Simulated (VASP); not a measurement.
Shape and ions are relaxed at each volume.

Energy against volume of P (black). Level of theory: PBE GGA with D4 dispersion, VASP's PBE PAW potentials (set 64) (plane waves; VASP 6.6.1).

```json
[
 {"V (Å³/atom)": "16.590", "E (eV/atom)": "-5.75552"},
 {"V (Å³/atom)": "17.119", "E (eV/atom)": "-5.76070"},
 {"V (Å³/atom)": "17.648", "E (eV/atom)": "-5.76269"},
 {"V (Å³/atom)": "18.178", "E (eV/atom)": "-5.76188"},
 {"V (Å³/atom)": "18.707", "E (eV/atom)": "-5.75874"}
]
```

Fit a third-order Birch-Murnaghan equation of state.

```
Property                                         Result
---------------------------------------  --------------
volume per atom                          17.75 Å^3/atom
bulk modulus                                   27.1 GPa
pressure derivative of the bulk modulus            4.12
```

Measured: bulk modulus 29.8 GPa (computed value off by -9.0 %), as given by Hermann Muhammad et al., Nanoscale (2024), arXiv:2307.07533. The calculation is for a static lattice, while the measured bulk modulus holds thermal and zero-point effects. These usually soften a crystal, so they don't explain why the computed value is the lower one.

The compound is P in the black structure. It was relaxed first, which changed the volume by -7 %.
